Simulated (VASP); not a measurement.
# Si (Fmmm) in VASP: single point with r2SCAN

Aim: the single point of Si with r2SCAN.

Program: VASP 6.6.1. These are calculated values, not measurements. Logs are shortened: lines on timing, memory, paths and dates and some standing lists are left out, and cuts for length are marked.

## 1. The cell of the first run

The structure is orthorhombic, space group Fmmm (No. 69). The conventional cell has a = 4.845 Å, b = 5.320 Å, c = 9.286 Å, α = 90.00°, β = 90.00°, γ = 90.00°. Within 3.2 Å of Si (site symmetry m2m) lie 8 Si at 2.42 to 2.90 Å. Within 3.3 Å of Si (site symmetry mm2) lie 8 Si at 2.48 to 2.87 Å.

## 2. Single point, r2SCAN

POSCAR

```
Si
1.0
    5.3511470000      0.0000000000      0.0000000000
    4.0289886768      3.3457945188      0.0000000000
    1.3221577131      0.1615227820      3.3418927760
Si
4
Direct
    0.7273940000      0.2726060000      0.7273940000
    0.2726060000      0.7273940000      0.2726060000
    0.7797690000      0.7797690000      0.2202310000
    0.2202310000      0.2202310000      0.7797690000
```

INCAR.step1

```
SYSTEM = Si
PREC = Accurate ; ENCUT = 520
ISMEAR = 1 ; SIGMA = 0.1
LREAL = .False. ; LASPH = .True.
NELM = 100 ; NBANDS = 16
GGA = PE ; ALGO = Normal
EDIFF = 1E-4 ; LWAVE = .True.
LCHARG = .False.
```

INCAR.step2

```
SYSTEM = Si
PREC = Accurate ; ENCUT = 520
EDIFF = 1E-6 ; ISMEAR = 1
SIGMA = 0.1 ; LREAL = .False.
LASPH = .True. ; NELM = 100
ALGO = Normal ; ISIF = 2
LWAVE = .False. ; LCHARG = .False.
METAGGA = R2SCAN ; LMIXTAU = .True.
NBANDS = 16 ; ISTART = 1
```

KPOINTS

```
regular mesh
0
Gamma
  6 6 6
  0 0 0
```

Potentials or basis: VASP PAW PBE potentials, release 64 (Si).

Started as:

```sh
cat potpaw_PBE.64/Si/POTCAR > POTCAR
cp INCAR.step1 INCAR
mpirun -np 1 vasp_std > vasp.out
cp INCAR.step2 INCAR
mpirun -np 1 vasp_std > vasp.out
```

OUTCAR:

```text
SYSTEM = Si
   PREC = Accurate
   ENCUT = 520
   EDIFF = 1E-6
   ISMEAR = 1
   LREAL = .False.
   LASPH = .True.
   NELM = 100
   ISIF = 2
   METAGGA = R2SCAN
   ISTART = 1

 ion  position               nearest neighbor table
   1  0.727  0.273  0.727-   2 2.42   2 2.43   2 2.43   3 2.51   4 2.51   3 2.87   4 2.87   2 2.90

   2  0.273  0.727  0.273-   1 2.42   1 2.43   1 2.43   4 2.51   3 2.51   4 2.87   3 2.87   1 2.90

   3  0.780  0.780  0.220-   4 2.48   4 2.48   1 2.51   2 2.51   4 2.72   4 2.72   1 2.87   2 2.87

   4  0.220  0.220  0.780-   3 2.48   3 2.48   2 2.51   1 2.51   3 2.72   3 2.72   2 2.87   1 2.87

  LATTYP: Found a face centered orthorhombic cell.
 ALAT       =     4.8445352692
 B/A-ratio  =     1.0981026658
 C/A-ratio  =     1.9168994723

  Lattice vectors:

 A1 = (   5.3511470000,   0.0000000000,   0.0000000000)
 A2 = (   4.0289886768,   3.3457945188,   0.0000000000)
 A3 = (   1.3221577131,   0.1615227820,   3.3418927760)

Analysis of symmetry for initial positions (statically):
=====================================================================
 Subroutine PRICEL returns:
 Original cell was already a primitive cell.

 Routine SETGRP: Setting up the symmetry group for a
 face centered orthorhombic supercell.

 Subroutine GETGRP returns: Found  8 space group operations
 (whereof  8 operations were pure point group operations)
 out of a pool of  8 trial point group operations.

The static configuration has the point symmetry D_2h.

Analysis of symmetry for dynamics (positions and initial velocities):
=====================================================================
 Subroutine PRICEL returns:
 Original cell was already a primitive cell.

 Routine SETGRP: Setting up the symmetry group for a
 face centered orthorhombic supercell.

 Subroutine GETGRP returns: Found  8 space group operations
 (whereof  8 operations were pure point group operations)
 out of a pool of  8 trial point group operations.

The dynamic configuration has the point symmetry D_2h.

 Subroutine INISYM returns: Found  8 space group operations
 (whereof  8 operations are pure point group operations),
 and found     1 'primitive' translations

----------------------------------------------------------------------------------------

                                     Primitive cell

  volume of cell :      59.8327

  direct lattice vectors                    reciprocal lattice vectors
     5.351147000  0.000000000  0.000000000     0.186875823 -0.225034912 -0.063057393
     4.028988677  3.345794519  0.000000000     0.000000000  0.298882670 -0.014445814
     1.322157713  0.161522782  3.341892776     0.000000000  0.000000000  0.299231623

  length of vectors
     5.351147000  5.237088000  3.597560000     0.299231549  0.299231569  0.299231623

  position of ions in fractional coordinates (direct lattice)
     0.727394000  0.272606000  0.727394000
     0.272606000  0.727394000  0.272606000
     0.779769000  0.779769000  0.220231000
     0.220231000  0.220231000  0.779769000

  ion indices of the primitive-cell ions
   primitive index   ion index
                 1           1
                 2           2
                 3           3
                 4           4

----------------------------------------------------------------------------------------

 KPOINTS: regular mesh

Automatic generation of k-mesh.
 Grid dimensions read from file:
 generate k-points for:    6    6    6

 Generating k-lattice:

  Cartesian coordinates                     Fractional coordinates (reciprocal lattice)
     0.031145971 -0.037505819 -0.010509565     0.166666667  0.000000000  0.000000000
     0.000000000  0.049813778 -0.002407636     0.000000000  0.166666667 -0.000000000
     0.000000000  0.000000000  0.049871937     0.000000000  0.000000000  0.166666667

  Length of vectors
     0.049871925  0.049871928  0.049871937

  Shift w.r.t. Gamma in fractional coordinates (k-lattice)
     0.000000000  0.000000000  0.000000000

 Subroutine IBZKPT returns following result:
 ===========================================

 Found     46 irreducible k-points:

 Following reciprocal coordinates:
            Coordinates               Weight
  0.000000  0.000000  0.000000      1.000000
  0.166667 -0.000000 -0.000000      8.000000
  0.333333  0.000000 -0.000000      8.000000
  0.500000  0.000000 -0.000000      4.000000
  0.166667  0.166667 -0.000000      2.000000
  0.333333  0.166667 -0.000000      8.000000
[... 16 lines left out ...]
 -0.166667  0.166667  0.166667      8.000000
  0.500000  0.333333  0.166667      4.000000
 [... further k-points ...]
   k-points           NKPTS =     46   k-points in BZ     NKDIM =     46   number of bands    NBANDS=     16
   number of dos      NEDOS =    301   number of ions     NIONS =      4
   total plane-waves  NPLWV =  44800
   dimension x,y,z NGX =    40 NGY =   40 NGZ =   28
   dimension x,y,z NGXF=    80 NGYF=   80 NGZF=   56
   ions per type =               4
   NGX,Y,Z   is equivalent  to a cutoff of  12.43, 12.70, 12.94 a.u.
   NGXF,Y,Z  is equivalent  to a cutoff of  24.85, 25.40, 25.88 a.u.
 SYSTEM =  Si
   PREC   = accura    normal or accurate (medium, high low for compatibility)
   ISTART =      1    job   : 0-new  1-cont  2-samecut
   ICHARG =      0    charge: 1-file 2-atom 10-const
   ISPIN  =      1    spin polarized calculation?
   LNONCOLLINEAR =      F non collinear calculations
   LSORBIT =      F    spin-orbit coupling
   LASPH  =      T    aspherical Exc in radial PAW
   ENCUT  =  520.0 eV  38.22 Ry    6.18 a.u.   9.95  9.74  6.69*2*pi/ulx,y,z
   NELM   =    100;   NELMIN=  2; NELMDL=  0     # of ELM steps
   EDIFF  = 0.1E-05   stopping-criterion for ELM
   LREAL  =      F    real-space projection
   EDIFFG = 0.1E-04   stopping-criterion for IOM
   NSW    =      0    number of steps for IOM
   IBRION =     -1    ionic relax: 0-MD 1-quasi-New 2-CG
   NFREE  =      0    steps in history (QN), initial steepest desc. (CG)
   ISIF   =      2    stress and relaxation
   ISYM   =      2    0-nonsym 1-usesym 2-fastsym
   POTIM  = 0.5000    time-step for ionic-motion
   TEBEG  =    0.0;   TEEND  =   0.0 temperature during run
   PSTRESS=    0.0 pullay stress
   NELECT =      16.0000    total number of electrons
   NUPDOWN=      -1.0000    fix difference up-down
   EMIN   =  10.00;   EMAX   =-10.00  energy-range for DOS
   EFERMI =   0.00;   METHOD = LEGACY
   ISMEAR =     1;   SIGMA  =   0.10  broadening in eV -4-tet -1-fermi 0-gaus
   EFERMI_NEDOS =   21; number of points for ismear=-14 and -15
   IALGO  =     38    algorithm
   IMIX   =      4    mixing-type and parameters
     AMIX     =   0.40;   BMIX     =  1.00
     AMIX_MAG =   1.60;   BMIX_MAG =  1.00
  volume/ion in A,a.u.               =      14.96       100.94
  Fermi-wavevector in a.u.,A,eV,Ry     =   1.054715  1.993123 15.135454  1.112424
  Thomas-Fermi vector in A             =   2.189886
   LORBIT       =      0    0 simple, 1 ext, 2 COOP (PROOUT), +10 PAW based schemes
   METAGGA = R2SCAN    functional components
   LHFCALC =     F    Hartree Fock is set to
   AEXX    =    0.0000 exact exchange contribution
   IVDW    =     0    specifies the selected vdW correction
   LEPSILON=     F    determine dielectric tensor
   LRPA    =     F    only Hartree local field effects (RPA)
 non-spin polarized calculation
 Methfessel and Paxton  Order N= 1 SIGMA  =   0.10
  energy-cutoff  :      520.00
  volume of cell :       59.83
 maximum number of plane-waves:      1630
   NGX = 19   NGY = 19   NGZ = 13

 number of electron      16.0000000 magnetization

 Free energy of the ion-electron system (eV)
  ---------------------------------------------------
  ext. energy  EPLUGINS =         0.00000000
  ---------------------------------------------------
  free energy    TOTEN  =       -33.28088137 eV

  energy without entropy =      -33.28054730  energy(sigma->0) =      -33.28077001

 E-fermi :   9.4966     XC(G=0): -11.5709

 val. band max:        9.4578885328   @ k =   0.3333  -0.3333   0.1667
 cond. band min:       9.5139447100   @ k =  -0.3333   0.1667   0.0000
 fundamental gap:      0.0560561772
 Fermi energy:         9.4965591772

 k-point     1 :       0.0000    0.0000    0.0000
  band No.  band energies     occupation
      1      -5.2770      2.00000
      2       1.2279      2.00000
      3       2.1626      2.00000
      4       6.4189      2.00000
      5       6.8655      2.00000
      6       6.9426      2.00000
[... 8 lines left out ...]
     15      18.4393      0.00000
     16      18.4867      0.00000

 k-point     2 :       0.1667   -0.0000   -0.0000
  band No.  band energies     occupation
      1      -4.8997      2.00000
      2       0.8312      2.00000
      3       3.1808      2.00000
      4       3.8865      2.00000
      5       4.9740      2.00000
      6       6.7948      2.00000
[... 8 lines left out ...]
     15      17.8200      0.00000
     16      18.3502      0.00000

 k-point     3 :       0.3333    0.0000   -0.0000
  band No.  band energies     occupation
      1      -3.7737      2.00000
      2       0.6282      2.00000
      3       0.8265      2.00000
      4       2.9453      2.00000
      5       5.4038      2.00000
      6       7.2100      2.00000
[... 8 lines left out ...]
     15      17.2879      0.00000
     16      17.7950      0.00000

 k-point     4 :       0.5000    0.0000   -0.0000
  band No.  band energies     occupation
      1      -1.9950      2.00000
      2      -1.8334      2.00000
      3       1.2953      2.00000
      4       1.7805      2.00000
      5       7.5988      2.00000
      6       7.9251      2.00000
[... 8 lines left out ...]
     15      17.5077      0.00000
     16      17.6662      0.00000

 k-point     5 :       0.1667    0.1667   -0.0000
  band No.  band energies     occupation
      1      -5.0817      2.00000
      2      -0.4381      2.00000
      3       4.1289      2.00000
      4       6.0839      2.00000
      5       6.2319      2.00000
      6       6.8262      2.00000
[... 8 lines left out ...]
     15      16.8517      0.00000
     16      17.3197      0.00000

 k-point     6 :       0.3333    0.1667   -0.0000
  band No.  band energies     occupation
      1      -4.5109      2.00000
      2      -1.0121      2.00000
      3       3.0645      2.00000
      4       5.6965      2.00000
      5       6.2183      2.00000
      6       6.5237      2.00000
[... 8 lines left out ...]
     15      16.3061      0.00000
     16      17.0866      0.00000
[... 267 lines left out ...]
 k-point    21 :       0.5000    0.1667    0.1667
  band No.  band energies     occupation
      1      -3.3228      2.00000
      2       0.1355      2.00000
      3       0.7918      2.00000
      4       4.1900      2.00000
      5       5.1909      2.00000
      6       6.6440      2.00000
[... 8 lines left out ...]
     15      16.5158      0.00000
     16      17.4190      0.00000

 k-point    22 :      -0.3333    0.1667    0.1667
  band No.  band energies     occupation
      1      -1.7015      2.00000
      2      -1.4066      2.00000
      3       0.8510      2.00000
      4       2.9138      2.00000
      5       5.4868      2.00000
      6       6.7377      2.00000
[... 8 lines left out ...]
     15      16.9077      0.00000
     16      17.5992      0.00000

 k-point    23 :      -0.1667    0.1667    0.1667
  band No.  band energies     occupation
      1      -3.4824      2.00000
      2       1.1344      2.00000
      3       2.0272      2.00000
      4       2.4841      2.00000
      5       4.4714      2.00000
      6       4.8283      2.00000
[... 8 lines left out ...]
     15      17.1406      0.00000
     16      17.9342      0.00000

 k-point    24 :       0.5000    0.3333    0.1667
  band No.  band energies     occupation
      1      -3.9053      2.00000
      2      -1.5554      2.00000
      3       2.7810      2.00000
      4       4.4029      2.00000
      5       7.1388      2.00000
      6       7.4519      2.00000
[... 8 lines left out ...]
     15      15.1613      0.00000
     16      16.2890      0.00000

 [... further k-points ...]
[... 5 lines left out ...]
  --------------------------------------------------------------------------------------
  -------------------------------------------------------------------------------------
  Total        1.1590987      0.8155762      0.7836223      0.4061138      0.3305594     -0.4262165
  in kB       31.0379000     21.8391883     20.9835374     10.8747587      8.8515942    -11.4130634
  external PRESSURE =      24.6202086 kB  Pullay stress =       0.0000000 kB

 VOLUME and BASIS-vectors are now :
 -----------------------------------------------------------------------------
  energy-cutoff  :      520.00
  volume of cell :       59.83
      direct lattice vectors                 reciprocal lattice vectors
     5.351147000  0.000000000  0.000000000     0.186875823 -0.225034912 -0.063057393
     4.028988677  3.345794519  0.000000000     0.000000000  0.298882670 -0.014445814
     1.322157713  0.161522782  3.341892776     0.000000000  0.000000000  0.299231623

 POSITION                                       TOTAL-FORCE (eV/Angst)
 -----------------------------------------------------------------------------------
      5.95245      1.02957      2.43087         0.001890     -0.002276      0.002388
      4.74985      2.47774      0.91102        -0.001890      0.002276     -0.002388
      7.60552      2.64452      0.73599        -0.070410     -0.027824      0.029201
      3.09677      0.86280      2.60590         0.070410      0.027824     -0.029201
 -----------------------------------------------------------------------------------
    total drift:                               -0.000000      0.000000     -0.000000

  FREE ENERGIE OF THE ION-ELECTRON SYSTEM (eV)
  ---------------------------------------------------
  free  energy   TOTEN  =       -33.2808813657 eV

  energy  without entropy=      -33.2805473015  energy(sigma->0) =      -33.28077001
```

It took 1.9 min on 1 thread of Intel Xeon Platinum 8488C (Sapphire Rapids), shared host; peak memory 0.21 GiB.

Results:

```
Free energy            : -33.2809 eV
Pressure               : 2.5 GPa
Largest force          : 0.081 eV/Å
Band gap on the k mesh : zero (band 8 reaches 11.50 eV, above the bottom of band 9 at 7.23 eV)
```

Forces in eV/Å, atoms in the order of the input:
```
Si   0.002 -0.002  0.002
Si  -0.002  0.002 -0.002
Si  -0.070 -0.028  0.029
Si   0.070  0.028 -0.029
```

Stress tensor (GPa, compression positive):
```
 3.10  1.09 -1.14
 1.09  2.18  0.89
-1.14  0.89  2.10
```

Caveat: the PAW data sets were made with another functional, which shifts forces and pressure a little.
